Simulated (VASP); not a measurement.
# MnAlGe (P4/nmm) in VASP: single point with PBEsol

Aim: the single point of MnAlGe with PBEsol.

Program: VASP 6.6.1. These are calculated values, not measurements. Logs are shortened: lines on timing, memory, paths and dates and some standing lists are left out, and cuts for length are marked.

## (1) The cell of the first run

Symmetry: P4/nmm, No. 129, tetragonal system. The conventional cell has a = 3.846 Å, b = 3.846 Å, c = 5.830 Å, α = 90.00°, β = 90.00°, γ = 90.00°. Within 3.3 Å of Mn (site symmetry -4m2) lie 4 Ge at 2.50 Å and 4 Al at 2.58 Å and 4 Mn at 2.72 Å. Al (site symmetry 4mm) has 6 Ge at 2.52 to 3.31 Å and 4 Mn at 2.58 Å within 3.4 Å. Within 3.4 Å of Ge (site symmetry 4mm) lie 4 Mn at 2.50 Å and 6 Al at 2.52 to 3.31 Å.

## (2) Single point, PBEsol, collinear spin, ferromagnetic start

Contents of INCAR:

```
SYSTEM = MnAlGe
ALGO     = Normal         ! electronic algorithm
EDIFF    = 1E-6           ! SCF threshold, eV
ENCUT    = 500            ! plane-wave cutoff, eV
GGA      = PS             ! functional
GGA_COMPAT= .False.      
ISIF     = 2              ! what is computed and relaxed
ISMEAR   = 0              ! smearing method
ISPIN    = 2              ! spin polarisation
LASPH    = .True.         ! aspherical terms in the spheres
LCHARG   = .False.        ! write CHGCAR
LMAXMIX  = 4              ! l up to which the mixer works
LORBIT   = 11             ! projections on sites
LREAL    = .False.        ! projectors in reciprocal space
LWAVE    = .False.        ! write WAVECAR
MAGMOM   = 1.93 1.93 0 0 0 0 ! initial moments
NBANDS   = 43             ! bands
NELM     = 200            ! most SCF steps
PREC     = Accurate       ! precision mode
SIGMA    = 0.1            ! smearing width, eV
```

Contents of KPOINTS:

```
k-points
0
Gamma
  6 6 4
  0 0 0
```

Contents of POSCAR:

```
MnAlGe
1.0
    3.8458115272      0.0000000000      0.0000000000
    0.0000000000      3.8458115272      0.0000000000
    0.0000000000      0.0000000000      5.8302072518
Mn Al Ge
2 2 2
Direct
    0.0000000000      0.0000000000      0.0000000000
    0.5000000000      0.5000000000      0.0000000000
    0.5000000000      0.0000000000      0.7061187079
    0.0000000000      0.5000000000      0.2938812921
    0.5000000000      0.0000000000      0.2734027893
    0.0000000000      0.5000000000      0.7265972107
```

Potentials or basis: VASP PAW PBE potentials, release 64 (Mn_pv, Al, Ge_d).

Command:

```
cat potpaw_PBE.64/Mn_pv/POTCAR potpaw_PBE.64/Al/POTCAR potpaw_PBE.64/Ge_d/POTCAR > POTCAR
mpirun -np 1 vasp_std > vasp.out
```

OUTCAR:

```text
SYSTEM = MnAlGe
   EDIFF = 1E-6
   ENCUT = 500
   GGA = PS
   ISIF = 2
   ISMEAR = 0
   ISPIN = 2
   LASPH = .True.
   LORBIT = 11
   LREAL = .False.
   NELM = 200
   PREC = Accurate

 ion  position               nearest neighbor table
   1  0.000  0.000  0.000-   5 2.50   6 2.50   6 2.50   5 2.50   4 2.58   3 2.58   3 2.58   4 2.58
                             2 2.72   2 2.72   2 2.72   2 2.72
   2  0.500  0.500  0.000-   5 2.50   6 2.50   5 2.50   6 2.50   3 2.58   3 2.58   4 2.58   4 2.58
                             1 2.72   1 2.72   1 2.72   1 2.72
   3  0.500  0.000  0.706-   5 2.52   2 2.58   1 2.58   2 2.58   1 2.58   6 2.72   6 2.72   6 2.72
                             6 2.72
   4  0.000  0.500  0.294-   6 2.52   2 2.58   1 2.58   1 2.58   2 2.58   5 2.72   5 2.72   5 2.72
                             5 2.72
   5  0.500  0.000  0.273-   1 2.50   2 2.50   2 2.50   1 2.50   3 2.52   4 2.72   4 2.72   4 2.72
                             4 2.72
   6  0.000  0.500  0.727-   1 2.50   2 2.50   1 2.50   2 2.50   4 2.52   3 2.72   3 2.72   3 2.72
                             3 2.72

  LATTYP: Found a simple tetragonal cell.
 ALAT       =     3.8458115272
 C/A-ratio  =     1.5159888129

  Lattice vectors:

 A1 = (   3.8458115272,   0.0000000000,   0.0000000000)
 A2 = (   0.0000000000,   3.8458115272,   0.0000000000)
 A3 = (   0.0000000000,   0.0000000000,   5.8302072518)

Analysis of symmetry for initial positions (statically):
=====================================================================
 Subroutine PRICEL returns:
 Original cell was already a primitive cell.

 Routine SETGRP: Setting up the symmetry group for a
 simple tetragonal supercell.

 Subroutine GETGRP returns: Found 16 space group operations
 (whereof  8 operations were pure point group operations)
 out of a pool of 16 trial point group operations.

The static configuration has the point symmetry D_2d.
 The point group associated with its full space group is D_4h.

Analysis of symmetry for dynamics (positions and initial velocities):
=====================================================================
 Subroutine PRICEL returns:
 Original cell was already a primitive cell.

 Routine SETGRP: Setting up the symmetry group for a
 simple tetragonal supercell.

 Subroutine GETGRP returns: Found 16 space group operations
 (whereof  8 operations were pure point group operations)
 out of a pool of 16 trial point group operations.

The dynamic configuration has the point symmetry D_2d.
 The point group associated with its full space group is D_4h.

Analysis of structural, dynamic, and magnetic symmetry:
=====================================================================
 Subroutine PRICEL returns:
 Original cell was already a primitive cell.

 Routine SETGRP: Setting up the symmetry group for a
 simple tetragonal supercell.

 Subroutine GETGRP returns: Found 16 space group operations
 (whereof  8 operations were pure point group operations)
 out of a pool of 16 trial point group operations.

The overall configuration has the point symmetry D_2d.
 The point group associated with its full space group is D_4h.

 Subroutine INISYM returns: Found 16 space group operations
 (whereof  8 operations are pure point group operations),
 and found     1 'primitive' translations

----------------------------------------------------------------------------------------

                                     Primitive cell

  volume of cell :      86.2303

  direct lattice vectors                    reciprocal lattice vectors
     3.845811527  0.000000000  0.000000000     0.260023143  0.000000000  0.000000000
     0.000000000  3.845811527  0.000000000     0.000000000  0.260023143  0.000000000
     0.000000000  0.000000000  5.830207252     0.000000000  0.000000000  0.171520489

  length of vectors
     3.845811527  3.845811527  5.830207252     0.260023143  0.260023143  0.171520489

  position of ions in fractional coordinates (direct lattice)
     0.000000000  0.000000000  0.000000000
     0.500000000  0.500000000  0.000000000
     0.500000000  0.000000000  0.706118708
     0.000000000  0.500000000  0.293881292
     0.500000000  0.000000000  0.273402789
     0.000000000  0.500000000  0.726597211

  ion indices of the primitive-cell ions
   primitive index   ion index
                 1           1
                 2           2
                 3           3
                 4           4
                 5           5
                 6           6

----------------------------------------------------------------------------------------

 KPOINTS: k-points

Automatic generation of k-mesh.
 Grid dimensions read from file:
 generate k-points for:    6    6    4

 Generating k-lattice:

  Cartesian coordinates                     Fractional coordinates (reciprocal lattice)
     0.043337190  0.000000000  0.000000000     0.166666667  0.000000000  0.000000000
     0.000000000  0.043337190  0.000000000     0.000000000  0.166666667  0.000000000
     0.000000000  0.000000000  0.042880122     0.000000000  0.000000000  0.250000000

  Length of vectors
     0.043337190  0.043337190  0.042880122

  Shift w.r.t. Gamma in fractional coordinates (k-lattice)
     0.000000000  0.000000000  0.000000000

 Subroutine IBZKPT returns following result:
 ===========================================

 Found     30 irreducible k-points:

 Following reciprocal coordinates:
            Coordinates               Weight
  0.000000  0.000000  0.000000      1.000000
  0.166667  0.000000  0.000000      4.000000
  0.333333  0.000000  0.000000      4.000000
  0.500000  0.000000  0.000000      2.000000
  0.166667  0.166667  0.000000      4.000000
  0.333333  0.166667  0.000000      8.000000
[... 16 lines left out ...]
  0.333333  0.000000  0.500000      4.000000
  0.500000  0.000000  0.500000      2.000000
 [... further k-points ...]
   k-points           NKPTS =     30   k-points in BZ     NKDIM =     30   number of bands    NBANDS=     43
   number of dos      NEDOS =    301   number of ions     NIONS =      6
   total plane-waves  NPLWV =  37632
   dimension x,y,z NGX =    28 NGY =   28 NGZ =   48
   dimension x,y,z NGXF=    56 NGYF=   56 NGZF=   96
   ions per type =               2   2   2
   NGX,Y,Z   is equivalent  to a cutoff of  12.10, 12.10, 13.69 a.u.
   NGXF,Y,Z  is equivalent  to a cutoff of  24.21, 24.21, 27.37 a.u.
 SYSTEM =  MnAlGe
   PREC   = accura    normal or accurate (medium, high low for compatibility)
   ISTART =      0    job   : 0-new  1-cont  2-samecut
   ICHARG =      2    charge: 1-file 2-atom 10-const
   ISPIN  =      2    spin polarized calculation?
   LNONCOLLINEAR =      F non collinear calculations
   LSORBIT =      F    spin-orbit coupling
   LASPH  =      T    aspherical Exc in radial PAW
   ENCUT  =  500.0 eV  36.75 Ry    6.06 a.u.   7.01  7.01 10.63*2*pi/ulx,y,z
   NELM   =    200;   NELMIN=  2; NELMDL= -5     # of ELM steps
   EDIFF  = 0.1E-05   stopping-criterion for ELM
   LREAL  =      F    real-space projection
   EDIFFG = 0.1E-04   stopping-criterion for IOM
   NSW    =      0    number of steps for IOM
   IBRION =     -1    ionic relax: 0-MD 1-quasi-New 2-CG
   NFREE  =      0    steps in history (QN), initial steepest desc. (CG)
   ISIF   =      2    stress and relaxation
   ISYM   =      2    0-nonsym 1-usesym 2-fastsym
   POTIM  = 0.5000    time-step for ionic-motion
   TEBEG  =    0.0;   TEEND  =   0.0 temperature during run
   PSTRESS=    0.0 pullay stress
   NELECT =      60.0000    total number of electrons
   NUPDOWN=      -1.0000    fix difference up-down
   EMIN   =  10.00;   EMAX   =-10.00  energy-range for DOS
   EFERMI =   0.00;   METHOD = LEGACY
   ISMEAR =     0;   SIGMA  =   0.10  broadening in eV -4-tet -1-fermi 0-gaus
   EFERMI_NEDOS =   21; number of points for ismear=-14 and -15
   IALGO  =     38    algorithm
   IMIX   =      4    mixing-type and parameters
     AMIX     =   0.40;   BMIX     =  1.00
     AMIX_MAG =   1.60;   BMIX_MAG =  1.00
  volume/ion in A,a.u.               =      14.37        96.99
  Fermi-wavevector in a.u.,A,eV,Ry     =   1.450681  2.741390 28.633125  2.104475
  Thomas-Fermi vector in A             =   2.568265
   LORBIT       =     11    0 simple, 1 ext, 2 COOP (PROOUT), +10 PAW based schemes
   GGA     = PS    functional components
   LHFCALC =     F    Hartree Fock is set to
   AEXX    =    0.0000 exact exchange contribution
   IVDW    =     0    specifies the selected vdW correction
   LEPSILON=     F    determine dielectric tensor
   LRPA    =     F    only Hartree local field effects (RPA)
 spin polarized calculation
 Gauss-broadening in eV      SIGMA  =   0.10
  energy-cutoff  :      500.00
  volume of cell :       86.23
 maximum number of plane-waves:      2212
   NGX = 15   NGY = 15   NGZ = 21

 number of electron      59.9999999 magnetization       3.5440442

 Free energy of the ion-electron system (eV)
  ---------------------------------------------------
  ext. energy  EPLUGINS =         0.00000000
  ---------------------------------------------------
  free energy    TOTEN  =       -38.85052319 eV

  energy without entropy =      -38.83478903  energy(sigma->0) =      -38.84265611

 E-fermi :   8.8107     XC(G=0): -11.9185

 val. band max:        8.8063639666   @ k =   0.1667   0.0000   0.5000
 cond. band min:       8.8178353546   @ k =   0.5000   0.5000   0.0000
 fundamental gap:      0.0114713880
 Fermi energy:         8.8106783396

 spin component 1

 k-point     1 :       0.0000    0.0000    0.0000
  band No.  band energies     occupation
      1     -40.0274      1.00000
      2     -40.0274      1.00000
      3     -39.8798      1.00000
      4     -39.8798      1.00000
      5     -39.8446      1.00000
      6     -39.8079      1.00000
[... 34 lines left out ...]
     41      14.2673      0.00000
     42      15.8180      0.00000
[... 994 lines left out ...]
      2     -39.9571      1.00000
      3     -39.9537      1.00000
      4     -39.9537      1.00000
      5     -39.8259      1.00000
      6     -39.8259      1.00000
[... 34 lines left out ...]
     41      13.7587      0.00000
     42      13.7587      0.00000

 [... further k-points ...]

 spin component 2

 k-point     1 :       0.0000    0.0000    0.0000
  band No.  band energies     occupation
      1     -38.1487      1.00000
      2     -38.1487      1.00000
      3     -38.0204      1.00000
      4     -37.9879      1.00000
      5     -37.9879      1.00000
      6     -37.9801      1.00000
[... 34 lines left out ...]
     41      15.0050      0.00000
     42      15.9326      0.00000
[... 994 lines left out ...]
      2     -38.0724      1.00000
      3     -38.0684      1.00000
      4     -38.0684      1.00000
      5     -37.9998      1.00000
      6     -37.9998      1.00000
[... 34 lines left out ...]
     41      14.3352      0.00000
     42      14.3352      0.00000

 [... further k-points ...]

 [bands above 42 left out]

------------------------ aborting loop because EDIFF is reached ----------------------------------------

  FORCE on cell =-STRESS in cart. coord.  units (eV):
  Direction    XX          YY          ZZ          XY          YZ          ZX
  --------------------------------------------------------------------------------------
  -------------------------------------------------------------------------------------
  Total        0.0170683      0.0170683      0.1025386      0.0000000      0.0000000      0.0000000
  in kB        0.3171322      0.3171322      1.9051891      0.0000000      0.0000000      0.0000000
  external PRESSURE =       0.8464845 kB  Pullay stress =       0.0000000 kB

 VOLUME and BASIS-vectors are now :
 -----------------------------------------------------------------------------
  energy-cutoff  :      500.00
  volume of cell :       86.23
      direct lattice vectors                 reciprocal lattice vectors
     3.845811527  0.000000000  0.000000000     0.260023143  0.000000000  0.000000000
     0.000000000  3.845811527  0.000000000     0.000000000  0.260023143  0.000000000
     0.000000000  0.000000000  5.830207252     0.000000000  0.000000000  0.171520489

 POSITION                                       TOTAL-FORCE (eV/Angst)
 -----------------------------------------------------------------------------------
      0.00000      0.00000      0.00000         0.000000     -0.000000      0.000000
      1.92291      1.92291      0.00000        -0.000000      0.000000      0.000000
      1.92291      0.00000      4.11682         0.000000     -0.000000     -0.013153
      0.00000      1.92291      1.71339         0.000000      0.000000      0.013153
      1.92291      0.00000      1.59399         0.000000      0.000000      0.022683
      0.00000      1.92291      4.23621         0.000000      0.000000     -0.022683
 -----------------------------------------------------------------------------------
    total drift:                                0.000000      0.000000      0.000000

  FREE ENERGIE OF THE ION-ELECTRON SYSTEM (eV)
  ---------------------------------------------------
  free  energy   TOTEN  =       -38.8505231949 eV

  energy  without entropy=      -38.8347890310  energy(sigma->0) =      -38.84265611

 total charge

# of ion       s       p       d       tot
------------------------------------------
    1        0.322   6.338   5.244  11.904
    2        0.322   6.338   5.244  11.904
    3        0.413   0.375   0.000   0.788
    4        0.413   0.375   0.000   0.788
    5        1.107   1.340  10.070  12.517
    6        1.107   1.340  10.070  12.517
--------------------------------------------------
tot          3.684  16.108  30.628  50.420

 magnetization (x)

# of ion       s       p       d       tot
------------------------------------------
    1        0.010   0.022   1.766   1.798
    2        0.010   0.022   1.766   1.798
    3       -0.010  -0.006   0.000  -0.017
    4       -0.010  -0.006   0.000  -0.017
    5       -0.007  -0.055   0.008  -0.054
    6       -0.007  -0.055   0.008  -0.054
--------------------------------------------------
tot         -0.015  -0.078   3.548   3.455
```

Wall time 4.7 min (1 thread of Oxide Virtual Turin-like, shared host); peak memory 0.27 GiB.

Results:

```yaml
Free_energy: -38.8505 eV
Pressure: 0.1 GPa
Largest_force: 0.023 eV/Å
Net_moment: 3.54 μB per cell
Site_moments: Mn +1.80; Al -0.02; Ge -0.05 μB
Valence_electrons_inside_the_program's_atomic_spheres: Mn 11.90; Al 0.79; Ge 12.52
```

Forces on the atoms (eV/Å):
```
Mn   0.000  0.000  0.000
Mn   0.000  0.000  0.000
Al   0.000  0.000 -0.013
Al   0.000  0.000  0.013
Ge   0.000  0.000  0.023
Ge   0.000  0.000 -0.023
```

Levels at points of the mesh, in eV from the Fermi level:
Spin up:
```tsv
k point	band 29	band 30	band 31	band 32	band 33	band 34	band 35	band 36
(0.00, 0.00, 0.00)	-1.35	-1.35	-0.78	0.49	1.04	2.86	2.86	3.21
(0.50, 0.00, 0.00)	-1.50	-1.50	-0.92	-0.92	0.99	0.99	2.90	2.90
(0.50, 0.50, 0.00)	-1.81	-1.81	-1.09	-1.09	0.01	0.01	0.97	0.97
(0.00, 0.00, 0.50)	-1.25	-1.25	-0.78	0.49	0.57	0.57	1.88	2.06
(0.50, 0.00, 0.50)	-1.58	-1.58	0.57	0.57	1.62	1.62	2.47	2.47
(0.50, 0.50, 0.50)	-1.83	-1.83	-1.09	-1.09	0.86	0.86	2.96	2.96
```
Spin down:
```
           k point  band 25  band 26  band 27  band 28  band 29  band 30  band 31  band 32
(0.00, 0.00, 0.00)    -2.12    -1.32    -0.87    -0.86     0.40     0.40     1.02     1.52
(0.50, 0.00, 0.00)    -1.23    -1.23    -1.06    -1.06     0.07     0.07     0.51     0.51
(0.50, 0.50, 0.00)    -2.89    -2.89    -1.84    -1.84     0.23     0.23     0.78     0.78
(0.00, 0.00, 0.50)    -1.81    -1.64    -1.64    -0.55     0.39     0.39     1.42     1.42
(0.50, 0.00, 0.50)    -1.60    -1.60    -1.33    -1.33     0.05     0.05     1.12     1.12
(0.50, 0.50, 0.50)    -2.19    -2.19    -1.37    -1.37     0.23     0.23     0.78     0.78
```

Caveat: the PAW data sets were made with another functional, which shifts forces and pressure a little.
